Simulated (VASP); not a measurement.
# Gap, carriers and strain in CuCl (R3m), part 2 of 3

The runs below take CuCl at its given cell and follow the band edges through several levels. The start is a computed cell from the Materials Project.

VASP 6.6.1, plane waves and PAW; the level of theory is named at each step.

So far, least gap on mesh and path (eV): step 3 (bands on a dense mesh, LDA) 0.439; step 5 (bands with spin-orbit coupling, LDA, spin-orbit coupling) 0.383.

### Step 8. Bands on the mesh of the strain series

The unstrained gap is taken on the mesh of the strained cells, so that mesh errors cancel.

INCAR

```
SYSTEM = CuCl
PREC = Accurate
ENCUT = 400
EDIFF = 1E-06
NELM = 100
ISMEAR = 0
SIGMA = 0.02
LREAL = .FALSE.
ALGO = Normal
GGA = CA
NBANDS = 21
LASPH = .TRUE.
LORBIT = 11
LWAVE = .FALSE.
LCHARG = .FALSE.
KPAR = 4
ISIF = 2
```

POSCAR

```
CuCl
1.0
    1.9171590450      1.1068722900      3.0685600000
   -1.9171590450      1.1068722900      3.0685600000
    0.0000000000     -2.2137445810      3.0685600000
Cu Cl
1 1
Direct
    0.9896649830      0.9896649830      0.9896649830
    0.2433350170      0.2433350170      0.2433350170
```

KPOINTS

```
Automatic mesh
0
Gamma
10 10 10
0 0 0
```

KPOINTS_OPT

```
Line mode
16
Line-mode
Reciprocal
  0.00000000   0.00000000   0.00000000 GAMMA
  0.50000000   0.00000000   0.00000000 L

  0.50000000   0.00000000   0.00000000 L
  0.50000000   0.25340969  -0.25340969 B1

  0.74659031   0.50000000   0.25340969 B
  0.50000000   0.50000000   0.50000000 Z

  0.50000000   0.50000000   0.50000000 Z
  0.00000000   0.00000000   0.00000000 GAMMA

  0.00000000   0.00000000   0.00000000 GAMMA
  0.37670484   0.00000000  -0.37670484 X

  0.62329516   0.37670484   0.00000000 Q
  0.50000000   0.50000000   0.00000000 F

  0.50000000   0.50000000   0.00000000 F
  0.62329516   0.62329516   0.25340969 P1

  0.62329516   0.62329516   0.25340969 P1
  0.50000000   0.50000000   0.50000000 Z

  0.50000000   0.00000000   0.00000000 L
  0.74659031   0.37670484   0.37670484 P
```

Potentials, in the order of the species: Cu and Cl (LDA family, release 64).

Run with:

```
$ mpirun -np 4 vasp_std
```

The job ended after 86 s (4 MPI ranks of AMD EPYC 7R43, shared host; peak memory 0.69 GiB; 5.6 min of CPU time).

Numbers from this step:

| Item | Value |
| --- | --- |
| SCF cycles | 12 |
| bands | 21 |
| irreducible k-points | 116 |
| free energy (TOTEN) | -7.735 eV |
| Fermi energy | 3.833 eV |
| pressure | -6.002 GPa |
| least gap on mesh and path | 0.4385 eV |
| least direct gap on mesh and path | 0.4385 eV |

The electronic bands at the labelled points (eV, zero at the valence-band top; v1 is the highest filled band, c1 the lowest empty one):

```tsv
point	v4	v3	v2	v1	c1	c2	c3	c4
Γ	-1.60	-0.03	0.00	0.00	0.44	6.60	6.60	6.91
0.53 of the way	-1.59	-0.99	-0.33	-0.30	2.26	5.97	7.21	7.33
L	-1.52	-1.47	-0.64	-0.58	2.85	6.70	7.18	7.20
0.53 of the way	-1.58	-1.41	-1.05	-0.74	4.31	5.48	6.94	8.45
B1	-1.69	-1.42	-1.21	-0.86	4.97	5.30	7.33	7.74
jump to B	-1.69	-1.42	-1.21	-0.86	4.97	5.30	7.33	7.74
0.53 of the way	-1.55	-1.40	-0.94	-0.72	3.88	5.57	7.05	8.03
Z	-1.51	-1.44	-0.59	-0.59	2.72	6.84	7.00	7.00
0.53 of the way	-1.61	-0.83	-0.24	-0.24	2.00	6.06	7.10	7.10
Γ	-1.60	-0.03	0.00	0.00	0.44	6.60	6.60	6.91
0.53 of the way	-1.55	-1.09	-0.86	-0.32	3.20	5.96	6.55	7.67
X	-1.52	-1.45	-1.12	-0.95	4.20	5.04	7.99	9.30
jump to Q	-1.52	-1.45	-1.12	-0.95	4.20	5.04	7.99	9.30
0.53 of the way	-1.53	-1.44	-1.14	-1.11	3.60	4.59	8.46	10.37
F	-1.48	-1.41	-1.19	-1.18	3.31	4.45	8.65	10.93
0.47 of the way	-1.52	-1.45	-1.13	-1.12	3.55	4.67	8.45	10.28
P1	-1.53	-1.42	-1.10	-0.95	4.05	5.22	7.92	9.17
0.47 of the way	-1.54	-1.39	-0.92	-0.73	3.80	5.58	7.30	7.82
Z	-1.51	-1.44	-0.59	-0.59	2.72	6.84	7.00	7.00
jump to L	-1.52	-1.47	-0.64	-0.58	2.85	6.70	7.18	7.20
0.53 of the way	-1.57	-1.42	-0.90	-0.76	3.94	5.62	7.21	8.00
P	-1.53	-1.42	-1.10	-0.95	4.05	5.22	7.92	9.17
```

Of the projections kept (Cu, Cl), the largest for each band there; the rest of the weight can lie on other orbitals:

```tsv
point	v4	v3	v2	v1	c1	c2	c3	c4
Γ	Cu 1.00	Cu 0.78	Cu 0.78	Cu 0.78	Cu 0.59	Cu 0.99	Cu 0.99	Cu 1.00
L	Cu 1.00	Cu 0.99	Cu 0.85	Cu 0.85	Cu 0.75	Cl 0.72	Cu 0.94	Cu 0.93
B1	Cu 0.99	Cu 1.00	Cu 0.99	Cu 0.94	Cu 0.60	Cu 0.62	Cu 0.76	Cu 0.53
B	Cu 0.99	Cu 1.00	Cu 0.99	Cu 0.94	Cu 0.60	Cu 0.62	Cu 0.76	Cu 0.53
Z	Cu 1.00	Cu 0.99	Cu 0.85	Cu 0.85	Cu 0.77	Cl 0.72	Cu 0.94	Cu 0.94
Γ	Cu 1.00	Cu 0.78	Cu 0.78	Cu 0.78	Cu 0.59	Cu 0.99	Cu 0.99	Cu 1.00
```

For the least gap on mesh and path, step 3 gave 0.439 eV; this run, with k-mesh 10×10×10 and points per path segment 16, gives 0.438 eV.

### Step 9. Strained cell, atoms relaxed, strain hydrostatic -0.5 %

Strain can move atoms inside the cell where symmetry leaves them free, so a relaxation comes before the gap is read.

Changes to INCAR since step 8:

```diff
@@ -10,3 +10,3 @@
 GGA = CA
-NBANDS = 21
+NBANDS = 15
 LASPH = .TRUE.
@@ -16,2 +16,5 @@
 KPAR = 4
+IBRION = 2
+NSW = 30
 ISIF = 2
+EDIFFG = -0.003
```

POSCAR

```
CuCl
1.0
    1.9075732498      1.1013379286      3.0532172000
   -1.9075732498      1.1013379286      3.0532172000
    0.0000000000     -2.2026758581      3.0532172000
Cu Cl
1 1
Direct
    0.9896649830      0.9896649830      0.9896649830
    0.2433350170      0.2433350170      0.2433350170
```

KPOINTS is that of step 8.

Run with:

```
$ mpirun -np 4 vasp_std
```

Wall time 41 s (4 MPI ranks); peak memory 0.52 GiB.

Hardly anything moved in the relaxation; the energy changed by under 0.2 meV an atom.

This step gave:

```yaml
scf_cycles: 13
bands: 15
free_energy_toten: -7.754 eV
fermi_energy: 3.984 eV
pressure: -5.281 GPa
gap_on_the_k_mesh: 0.4679 eV
least_direct_gap_on_the_k_mesh: 0.4679 eV
```

### Step 10. Bands of the strained cell, strain hydrostatic -0.5 %

The gap is read at the strained, relaxed geometry.

Changes to INCAR since step 9:

```diff
@@ -10,3 +10,3 @@
 GGA = CA
-NBANDS = 15
+NBANDS = 21
 LASPH = .TRUE.
@@ -16,5 +16,2 @@
 KPAR = 4
-IBRION = 2
-NSW = 30
 ISIF = 2
-EDIFFG = -0.003
```

POSCAR is that of step 9.

KPOINTS is that of step 9.

KPOINTS_OPT is that of step 8.

Run with:

```
$ mpirun -np 4 vasp_std
```

The job ended after 90 s (4 MPI ranks; peak memory 0.67 GiB; 5.8 min of CPU time).

Numbers from this step:

```
SCF cycles                        : 12
bands                             : 21
Fermi energy                      : 4.037 eV
pressure                          : -5.326 GPa
least gap on mesh and path        : 0.4676 eV
least direct gap on mesh and path : 0.4676 eV
```

Electronic bands along the path, in eV, zero at the valence-band top; v1 is the highest filled band, c1 the lowest empty one:

```tsv
point	v4	v3	v2	v1	c1	c2	c3	c4
Γ	-1.65	-0.03	0.00	0.00	0.47	6.60	6.60	6.91
0.53 of the way	-1.65	-1.02	-0.34	-0.31	2.30	6.00	7.22	7.34
L	-1.57	-1.52	-0.66	-0.59	2.87	6.76	7.19	7.20
0.47 of the way	-1.62	-1.47	-1.02	-0.73	4.10	5.64	7.04	8.25
B1	-1.75	-1.46	-1.25	-0.89	4.98	5.37	7.36	7.76
jump to B	-1.75	-1.46	-1.25	-0.89	4.98	5.37	7.36	7.76
0.47 of the way	-1.61	-1.43	-1.04	-0.78	4.18	5.43	7.03	8.31
Z	-1.56	-1.49	-0.61	-0.61	2.74	6.90	7.01	7.01
0.47 of the way	-1.65	-0.98	-0.31	-0.31	2.26	6.08	7.14	7.14
Γ	-1.65	-0.03	0.00	0.00	0.47	6.60	6.60	6.91
0.47 of the way	-1.61	-0.97	-0.77	-0.25	2.82	5.92	6.80	7.54
X	-1.57	-1.50	-1.16	-0.98	4.20	5.09	8.04	9.34
jump to Q	-1.57	-1.50	-1.16	-0.98	4.20	5.09	8.04	9.34
0.47 of the way	-1.58	-1.50	-1.17	-1.13	3.66	4.67	8.48	10.31
F	-1.53	-1.45	-1.24	-1.22	3.30	4.48	8.73	11.04
0.53 of the way	-1.56	-1.50	-1.15	-1.15	3.60	4.77	8.46	10.21
P1	-1.58	-1.47	-1.14	-0.98	4.06	5.27	7.97	9.21
0.53 of the way	-1.59	-1.45	-0.90	-0.73	3.65	5.73	7.35	7.66
Z	-1.56	-1.49	-0.61	-0.61	2.74	6.90	7.01	7.01
jump to L	-1.57	-1.52	-0.66	-0.59	2.87	6.76	7.19	7.20
0.47 of the way	-1.61	-1.48	-0.87	-0.76	3.81	5.78	7.25	7.84
P	-1.58	-1.47	-1.14	-0.98	4.06	5.27	7.97	9.21
```

Of the projections kept (Cu, Cl), the largest for each band there; the rest of the weight can lie on other orbitals:

```tsv
point	v4	v3	v2	v1	c1	c2	c3	c4
Γ	Cu 1.00	Cu 0.77	Cu 0.78	Cu 0.78	Cu 0.59	Cu 0.99	Cu 0.99	Cu 1.00
L	Cu 1.00	Cu 0.99	Cu 0.85	Cu 0.84	Cu 0.75	Cl 0.72	Cu 0.94	Cu 0.92
B1	Cu 0.99	Cu 1.00	Cu 0.99	Cu 0.94	Cu 0.60	Cu 0.62	Cu 0.76	Cu 0.54
B	Cu 0.99	Cu 1.00	Cu 0.99	Cu 0.94	Cu 0.60	Cu 0.62	Cu 0.76	Cu 0.54
Z	Cu 1.00	Cu 0.99	Cu 0.85	Cu 0.85	Cu 0.77	Cl 0.72	Cu 0.94	Cu 0.94
Γ	Cu 1.00	Cu 0.77	Cu 0.78	Cu 0.78	Cu 0.59	Cu 0.99	Cu 0.99	Cu 1.00
```

For the least gap on mesh and path, step 8 gave 0.438 eV; this run, with strain hydrostatic -0.5 %, gives 0.468 eV.

### Step 11. Strained cell, atoms relaxed, strain hydrostatic 0.5 %

Changes to INCAR since step 10:

```diff
@@ -10,3 +10,3 @@
 GGA = CA
-NBANDS = 21
+NBANDS = 15
 LASPH = .TRUE.
@@ -16,2 +16,5 @@
 KPAR = 4
+IBRION = 2
+NSW = 30
 ISIF = 2
+EDIFFG = -0.003
```

POSCAR

```
CuCl
1.0
    1.9267448402      1.1124066514      3.0839028000
   -1.9267448402      1.1124066514      3.0839028000
    0.0000000000     -2.2248133039      3.0839028000
Cu Cl
1 1
Direct
    0.9896649830      0.9896649830      0.9896649830
    0.2433350170      0.2433350170      0.2433350170
```

KPOINTS is that of step 10.

Run with:

```
$ mpirun -np 4 vasp_std
```

Elapsed: 48 s, on 4 MPI ranks; peak memory 0.52 GiB; 3 min of CPU time.

Hardly anything moved in the relaxation; the energy changed by under 0.2 meV an atom.

### Step 12. Bands of the strained cell, strain hydrostatic 0.5 %

Changes to INCAR since step 11:

```diff
@@ -10,3 +10,3 @@
 GGA = CA
-NBANDS = 15
+NBANDS = 21
 LASPH = .TRUE.
@@ -16,5 +16,2 @@
 KPAR = 4
-IBRION = 2
-NSW = 30
 ISIF = 2
-EDIFFG = -0.003
```

POSCAR

```
CuCl
1.0
    1.9267448402      1.1124066514      3.0839028000
   -1.9267448402      1.1124066514      3.0839028000
    0.0000000000     -2.2248133039      3.0839028000
Cu Cl
1 1
Direct
    0.9896842062      0.9896842062      0.9896842062
    0.2433157938      0.2433157938      0.2433157938
```

KPOINTS is that of step 11.

KPOINTS_OPT is that of step 10.

Run with:

```
$ mpirun -np 4 vasp_std
```

It took 93 s on 4 MPI ranks; peak memory 0.74 GiB.

The run ends at a pressure of -6.62 GPa, with forces up to 0.0033 eV/Å.

### Step 13. Strained cell, atoms relaxed, strain along x -0.5 %

Changes to INCAR since step 12:

```diff
@@ -10,3 +10,3 @@
 GGA = CA
-NBANDS = 21
+NBANDS = 15
 LASPH = .TRUE.
@@ -16,2 +16,5 @@
 KPAR = 4
+IBRION = 2
+NSW = 30
 ISIF = 2
+EDIFFG = -0.003
```

POSCAR

```
CuCl
1.0
    1.9075732498      1.1068722900      3.0685600000
   -1.9075732498      1.1068722900      3.0685600000
    0.0000000000     -2.2137445810      3.0685600000
Cu Cl
1 1
Direct
    0.9896649830      0.9896649830      0.9896649830
    0.2433350170      0.2433350170      0.2433350170
```

KPOINTS is that of step 12.

Run with:

```
$ mpirun -np 4 vasp_std
```

Elapsed: 3.2 min, on 4 MPI ranks; peak memory 0.75 GiB.

The run keeps the 2 symmetry operations of its start, so it cannot find a distortion of lower symmetry.

No atom moved by 0.005 Å in the relaxation.

### Step 14. Bands of the strained cell, strain along x -0.5 %

Changes to INCAR since step 13:

```diff
@@ -10,3 +10,3 @@
 GGA = CA
-NBANDS = 15
+NBANDS = 21
 LASPH = .TRUE.
@@ -16,5 +16,2 @@
 KPAR = 4
-IBRION = 2
-NSW = 30
 ISIF = 2
-EDIFFG = -0.003
```

POSCAR

```
CuCl
1.0
    1.9075732498      1.1068722900      3.0685600000
   -1.9075732498      1.1068722900      3.0685600000
    0.0000000000     -2.2137445810      3.0685600000
Cu Cl
1 1
Direct
    0.9903570062      0.9903570062      0.9889594135
    0.2426429938      0.2426429938      0.2440405865
```

KPOINTS is that of step 13.

KPOINTS_OPT

```
Line mode
16
Line-mode
Reciprocal
  0.00000000   0.00000000   0.00000000 GAMMA
 -0.97140788  -0.97140788   0.03111100 Y

 -0.97140788  -0.97140788   0.03111100 Y
 -0.48793368  -0.48793368   0.51458519 F

 -0.48793368  -0.48793368   0.51458519 F
 -0.50000000  -0.50000000   0.50000000 L

 -0.50000000  -0.50000000   0.50000000 L
 -0.49750625  -0.50249375   0.50000000 I

  0.49750625  -0.49750625  -0.50000000 I1
  0.00000000   0.00000000  -0.50000000 Z

  0.00000000   0.00000000  -0.50000000 Z
 -1.45488207  -1.45488207  -1.45236319 H

 -1.45488207  -1.45488207  -1.45236319 H
 -0.51206632  -0.51206632   0.48541481 F1

  1.45488207   0.45488207   1.45236319 H1
  0.97140788  -0.02859212   0.96888900 Y1

  0.97140788  -0.02859212   0.96888900 Y1
  0.50000000  -0.50000000   0.00000000 X

  0.50000000  -0.50000000   0.00000000 X
  0.00000000   0.00000000   0.00000000 GAMMA

  0.00000000   0.00000000   0.00000000 GAMMA
  0.00000000  -0.50000000   0.50000000 N

  0.00000000  -0.50000000   0.00000000 M
  0.00000000   0.00000000   0.00000000 GAMMA
```

Run with:

```
$ mpirun -np 4 vasp_std
```

It took 2.7 min on 4 MPI ranks; peak memory 1.2 GiB.

Within 0.02 Å the cell has space group R3m; at a tight tolerance a small distortion makes it Cm. The path was typed for another setting of this lattice: F, F1, H, H1, I, I1, L, N, X, Y and Y1 lie outside the first zone, so these labels don't mark the standard points and true extrema may be missed.

### Step 15. Strained cell, atoms relaxed, strain along x 0.5 %

Changes to INCAR since step 14:

```diff
@@ -10,3 +10,3 @@
 GGA = CA
-NBANDS = 21
+NBANDS = 15
 LASPH = .TRUE.
@@ -16,2 +16,5 @@
 KPAR = 4
+IBRION = 2
+NSW = 30
 ISIF = 2
+EDIFFG = -0.003
```

POSCAR

```
CuCl
1.0
    1.9267448402      1.1068722900      3.0685600000
   -1.9267448402      1.1068722900      3.0685600000
    0.0000000000     -2.2137445810      3.0685600000
Cu Cl
1 1
Direct
    0.9896649830      0.9896649830      0.9896649830
    0.2433350170      0.2433350170      0.2433350170
```

KPOINTS is that of step 14.

Run with:

```
$ mpirun -np 4 vasp_std
```

Wall time 2.9 min (4 MPI ranks); peak memory 0.73 GiB.

No atom moved by 0.005 Å in the relaxation.

### Step 16. Bands of the strained cell, strain along x 0.5 %

Changes to INCAR since step 15:

```diff
@@ -10,3 +10,3 @@
 GGA = CA
-NBANDS = 15
+NBANDS = 21
 LASPH = .TRUE.
@@ -16,5 +16,2 @@
 KPAR = 4
-IBRION = 2
-NSW = 30
 ISIF = 2
-EDIFFG = -0.003
```

POSCAR

```
CuCl
1.0
    1.9267448402      1.1068722900      3.0685600000
   -1.9267448402      1.1068722900      3.0685600000
    0.0000000000     -2.2137445810      3.0685600000
Cu Cl
1 1
Direct
    0.9889464269      0.9889464269      0.9906107238
    0.2440535731      0.2440535731      0.2423892762
```

KPOINTS is that of step 15.

KPOINTS_OPT

```
Line mode
16
Line-mode
Reciprocal
  0.00000000   0.00000000   0.00000000 GAMMA
  0.96661071   0.96661071  -0.03090791 Y

  0.96661071   0.96661071  -0.03090791 Y
  0.49281598   0.49281598  -0.50470265 F

  0.49281598   0.49281598  -0.50470265 F
  1.44040545   1.44040545   1.44288682 H

  1.44040545   1.44040545   1.44288682 H
  0.00000000   0.00000000   0.50000000 Z

  0.00000000   0.00000000   0.50000000 Z
  0.50000000  -0.50000000   0.50000000 I

  0.50000000  -0.50000000   0.50000000 I
  0.50718402  -0.49281598   0.50470265 F1

 -0.44040545  -1.44040545  -1.44288682 H1
  0.03338929  -0.96661071  -0.96909209 Y1

  0.03338929  -0.96661071  -0.96909209 Y1
  0.50000000  -0.50000000   0.00000000 X

  0.50000000  -0.50000000   0.00000000 X
  0.00000000   0.00000000   0.00000000 GAMMA

  0.00000000   0.00000000   0.00000000 GAMMA
  0.50000000   0.00000000  -0.50000000 N

  0.50000000   0.00000000   0.00000000 M
  0.00000000   0.00000000   0.00000000 GAMMA
```

Run with:

```
$ mpirun -np 4 vasp_std
```

Wall time 2.7 min (4 MPI ranks); peak memory 1.2 GiB.

The path was typed for another setting of this lattice: F, F1, H, H1, I, N, X, Y and Y1 lie outside the first zone, so these labels don't mark the standard points and true extrema may be missed.

The electronic bands at the labelled points (eV, zero at the valence-band top; v1 is the highest filled band, c1 the lowest empty one):

```tsv
point	v4	v3	v2	v1	c1	c2	c3	c4
Γ	-1.58	-0.03	0.00	0.00	0.43	6.57	6.62	6.93
0.53 of the way	-1.45	-1.39	-1.18	-1.16	3.31	4.44	8.61	10.80
Y	-1.58	-0.08	-0.01	-0.01	0.50	6.59	6.63	6.89
0.53 of the way	-1.58	-1.00	-0.33	-0.32	2.31	6.08	7.12	7.14
F	-1.50	-1.42	-0.59	-0.57	2.70	6.83	6.98	7.00
0.53 of the way	-1.50	-1.44	-0.63	-0.55	2.82	6.65	7.16	7.20
H	-1.51	-1.39	-0.56	-0.55	2.68	6.72	7.00	7.02
0.53 of the way	-1.46	-0.91	-0.81	-0.76	3.18	4.71	7.78	8.63
Z	-1.50	-1.45	-0.64	-0.56	2.82	6.68	7.15	7.19
0.47 of the way	-1.67	-1.40	-1.20	-0.84	4.99	5.26	7.31	7.78
I	-1.50	-1.42	-0.59	-0.57	2.70	6.83	6.98	7.00
0.47 of the way	-1.50	-1.42	-0.59	-0.57	2.70	6.83	6.98	7.00
F1	-1.50	-1.42	-0.59	-0.57	2.70	6.83	6.98	7.00
jump to H1	-1.51	-1.39	-0.56	-0.55	2.68	6.72	7.00	7.02
0.47 of the way	-1.59	-0.77	-0.21	-0.21	1.89	6.09	7.04	7.08
Y1	-1.58	-0.08	-0.01	-0.01	0.50	6.59	6.63	6.89
0.47 of the way	-1.52	-1.18	-0.99	-0.47	3.76	5.86	6.28	7.78
X	-1.46	-1.39	-1.18	-1.17	3.30	4.44	8.64	10.88
0.47 of the way	-1.62	-1.27	-1.08	-0.54	4.14	5.71	6.58	8.09
Γ	-1.58	-0.03	0.00	0.00	0.43	6.57	6.62	6.93
0.47 of the way	-1.55	-1.22	-0.98	-0.42	3.69	5.99	6.31	7.87
N	-1.47	-1.39	-1.18	-1.17	3.32	4.45	8.61	10.90
jump to M	-1.50	-1.46	-0.64	-0.57	2.85	6.66	7.19	7.22
0.47 of the way	-1.58	-0.98	-0.33	-0.30	2.25	5.96	7.22	7.34
Γ	-1.58	-0.03	0.00	0.00	0.43	6.57	6.62	6.93
```

Of the projections kept (Cu, Cl), the largest for each band there; the rest of the weight can lie on other orbitals:

```tsv
point	v4	v3	v2	v1	c1	c2	c3	c4
Γ	Cu 1.00	Cu 0.78	Cu 0.78	Cu 0.78	Cu 0.59	Cu 0.99	Cu 0.99	Cu 1.00
Y	Cu 1.00	Cu 0.79	Cu 0.78	Cu 0.79	Cu 0.59	Cu 0.99	Cu 0.99	Cu 0.99
F	Cu 1.00	Cu 0.99	Cu 0.86	Cu 0.85	Cu 0.77	Cl 0.72	Cu 0.94	Cu 0.93
H	Cu 1.00	Cu 0.99	Cu 0.85	Cu 0.85	Cu 0.76	Cl 0.71	Cu 0.94	Cu 0.94
Z	Cu 1.00	Cu 0.99	Cu 0.86	Cu 0.85	Cu 0.75	Cl 0.72	Cu 0.94	Cu 0.93
I	Cu 1.00	Cu 0.99	Cu 0.86	Cu 0.85	Cu 0.77	Cl 0.72	Cu 0.94	Cu 0.94
```

For the least gap on mesh and path, step 8 gave 0.438 eV; this run, with strain along x 0.5 %, gives 0.427 eV.

### Step 17. Strained cell, atoms relaxed

Changes to INCAR since step 16:

```diff
@@ -10,3 +10,3 @@
 GGA = CA
-NBANDS = 21
+NBANDS = 15
 LASPH = .TRUE.
@@ -16,2 +16,5 @@
 KPAR = 4
+IBRION = 2
+NSW = 30
 ISIF = 2
+EDIFFG = -0.003
```

POSCAR

```
CuCl
1.0
    1.9171590450      1.1013379286      3.0685600000
   -1.9171590450      1.1013379286      3.0685600000
    0.0000000000     -2.2026758581      3.0685600000
Cu Cl
1 1
Direct
    0.9896649830      0.9896649830      0.9896649830
    0.2433350170      0.2433350170      0.2433350170
```

KPOINTS is that of step 16.

Run with:

```
$ mpirun -np 4 vasp_std
```

Run time: 3.1 min. Hardware: 4 MPI ranks; peak memory 0.76 GiB.

### Step 18. Bands of the strained cell

Changes to INCAR since step 17:

```diff
@@ -10,3 +10,3 @@
 GGA = CA
-NBANDS = 15
+NBANDS = 21
 LASPH = .TRUE.
@@ -16,5 +16,2 @@
 KPAR = 4
-IBRION = 2
-NSW = 30
 ISIF = 2
-EDIFFG = -0.003
```

POSCAR

```
CuCl
1.0
    1.9171590450      1.1013379286      3.0685600000
   -1.9171590450      1.1013379286      3.0685600000
    0.0000000000     -2.2026758581      3.0685600000
Cu Cl
1 1
Direct
    0.9894045982      0.9894045982      0.9908868401
    0.2435954018      0.2435954018      0.2421131599
```

KPOINTS is that of step 17.

KPOINTS_OPT

```
Line mode
16
Line-mode
Reciprocal
  0.00000000   0.00000000   0.00000000 GAMMA
  0.97296349   0.97296349  -0.02454276 Y

  0.97296349   0.97296349  -0.02454276 Y
  0.49271578   0.49271578  -0.50479047 F

  0.49271578   0.49271578  -0.50479047 F
  1.45321119   1.45321119   1.45570494 H

  1.45321119   1.45321119   1.45570494 H
  0.00000000   0.00000000   0.50000000 Z

  0.00000000   0.00000000   0.50000000 Z
  0.50000000  -0.50000000   0.50000000 I

  0.50000000  -0.50000000   0.50000000 I
  0.50728422  -0.49271578   0.50479047 F1

 -0.45321119  -1.45321119  -1.45570494 H1
  0.02703651  -0.97296349  -0.97545724 Y1

  0.02703651  -0.97296349  -0.97545724 Y1
  0.50000000  -0.50000000   0.00000000 X

  0.50000000  -0.50000000   0.00000000 X
  0.00000000   0.00000000   0.00000000 GAMMA

  0.00000000   0.00000000   0.00000000 GAMMA
  0.50000000   0.00000000  -0.50000000 N

  0.50000000   0.00000000   0.00000000 M
  0.00000000   0.00000000   0.00000000 GAMMA
```

Run with:

```
$ mpirun -np 4 vasp_std
```

Run time: 2.7 min. Hardware: 4 MPI ranks; peak memory 1.2 GiB.

The run ends at a pressure of -5.78 GPa, with forces up to 4.9e-4 eV/Å.

### Step 19. Strained cell, atoms relaxed

Changes to INCAR since step 18:

```diff
@@ -10,3 +10,3 @@
 GGA = CA
-NBANDS = 21
+NBANDS = 15
 LASPH = .TRUE.
@@ -16,2 +16,5 @@
 KPAR = 4
+IBRION = 2
+NSW = 30
 ISIF = 2
+EDIFFG = -0.003
```

POSCAR

```
CuCl
1.0
    1.9171590450      1.1124066514      3.0685600000
   -1.9171590450      1.1124066514      3.0685600000
    0.0000000000     -2.2248133039      3.0685600000
Cu Cl
1 1
Direct
    0.9896649830      0.9896649830      0.9896649830
    0.2433350170      0.2433350170      0.2433350170
```

KPOINTS is that of step 18.

Run with:

```
$ mpirun -np 4 vasp_std
```

Run time: 3 min. Hardware: 4 MPI ranks; peak memory 0.74 GiB.

(Part 2 of 3 ends here.)

[Lines on the potential files, build, host, timing and source positions are cut from VASP's logs without a mark.]

[Logs are printed without paths, hosts, clocks, repeated set-up lines and the standing remarks that a program may print on its own settings, such as how far it seeks lower states.]

[Hosts, paths, dates, database ids (printed as entryN), source tags and the programs' standing remarks are cut or masked in the printed files.]

[In band tables of VASP the shares of atoms and orbitals are scaled to a sum of 1 inside the atoms' spheres.]

[Gaps and slopes under strain along one axis are those of the sampled path and mesh points; where strain splits equal valleys, another of them can be the edge.]
